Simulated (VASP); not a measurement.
TiSeS:

```xyz
3
Lattice="3.4883 0.0000 0.0000 -1.7441 3.0209 0.0000 0.0000 0.0000 6.1819" Properties=species:S:1:pos:R:3 pbc="T T T"
Ti    0.0000    2.0140    6.0952
Se    1.7441    1.0070    1.5035
S     0.0000    0.0000    4.7651
```

The cell comes from a database or a generator and needn't be the stable form of this composition.

* Program: VASP 6.6.1
* Task: relaxation of cell and atoms
* Functional: PBE
* Potentials or basis: VASP PAW PBE potentials, release 64 (Ti_sv, Se, S)
* Cutoff: 600 eV
* k mesh: 6 × 6 × 4
* Occupations: gaussian, width 0.1 eV
* Spin: no spin polarisation

At the start: pressure 0.7 GPa; volume 21.71 Å³/atom.

Task: Where does the relaxation end?

Result: Over 24 steps the energy falls by 5.9 meV/atom and the volume is 23.21 Å³/atom (+6.9 %); space group P3m1 (No. 156, to 0.05 Å).

Step by step:
```
step  energy change (eV)  largest force (eV/Å)  pressure (GPa)  volume (Å³)
   1              0.0000                0.3218            0.71        65.14
   2             -0.0084                0.1497           -0.97        66.05
   3             -0.0090                0.0702           -0.66        65.87
   4             -0.0119                0.0793            0.10        65.29
   5             -0.0119                0.0790            0.09        65.31
   6             -0.0124                0.0485            0.13        65.36
   7             -0.0126                0.0720            0.18        65.43
   8             -0.0129                0.0846            0.07        65.61
   9             -0.0137                0.1217           -0.18        66.15
  10             -0.0137                0.1945           -0.70        67.24
  11             -0.0139                0.1602           -0.49        66.73
  12             -0.0141                0.1559           -0.45        66.77
  13             -0.0146                0.1419           -0.40        66.89
  14             -0.0154                0.1148           -0.31        67.14
  15             -0.0166                0.0569           -0.10        67.63
  16             -0.0172                0.0629            0.32        68.61
  17             -0.0175                0.0498            0.16        69.18
  18             -0.0176                0.0509            0.06        69.62
  19             -0.0174                0.0578           -0.15        70.51
  20             -0.0175                0.0525           -0.02        69.85
  21             -0.0175                0.0516            0.02        69.73
  22             -0.0175                0.0514            0.02        69.69
  23             -0.0176                0.0511            0.03        69.66
  24             -0.0176                0.0244            0.00        69.63
```

Final structure:
```
Ti Se S
1.0
     3.46499    0.00000    0.00000
    -1.73250    3.00077    0.00000
     0.00000    0.00000    6.69694
Ti Se S
1 1 1
Cartesian
  0.0000 2.0005 6.6000
  1.7325 1.0003 1.5400
  0.0000 0.0000 5.2538
```

Caveat: this functional lacks dispersion, which binds the layers, so the pressure and a relaxed spacing across them are unreliable.

Run time: the PBE cell relaxation behind this (3 atoms in its input) took 5.7 min of wall time on one MPI rank of AMD EPYC 9R14 (Zen 4). Launch command: `mpirun -np 1 vasp_std > vasp.out`. The host was shared with other jobs.
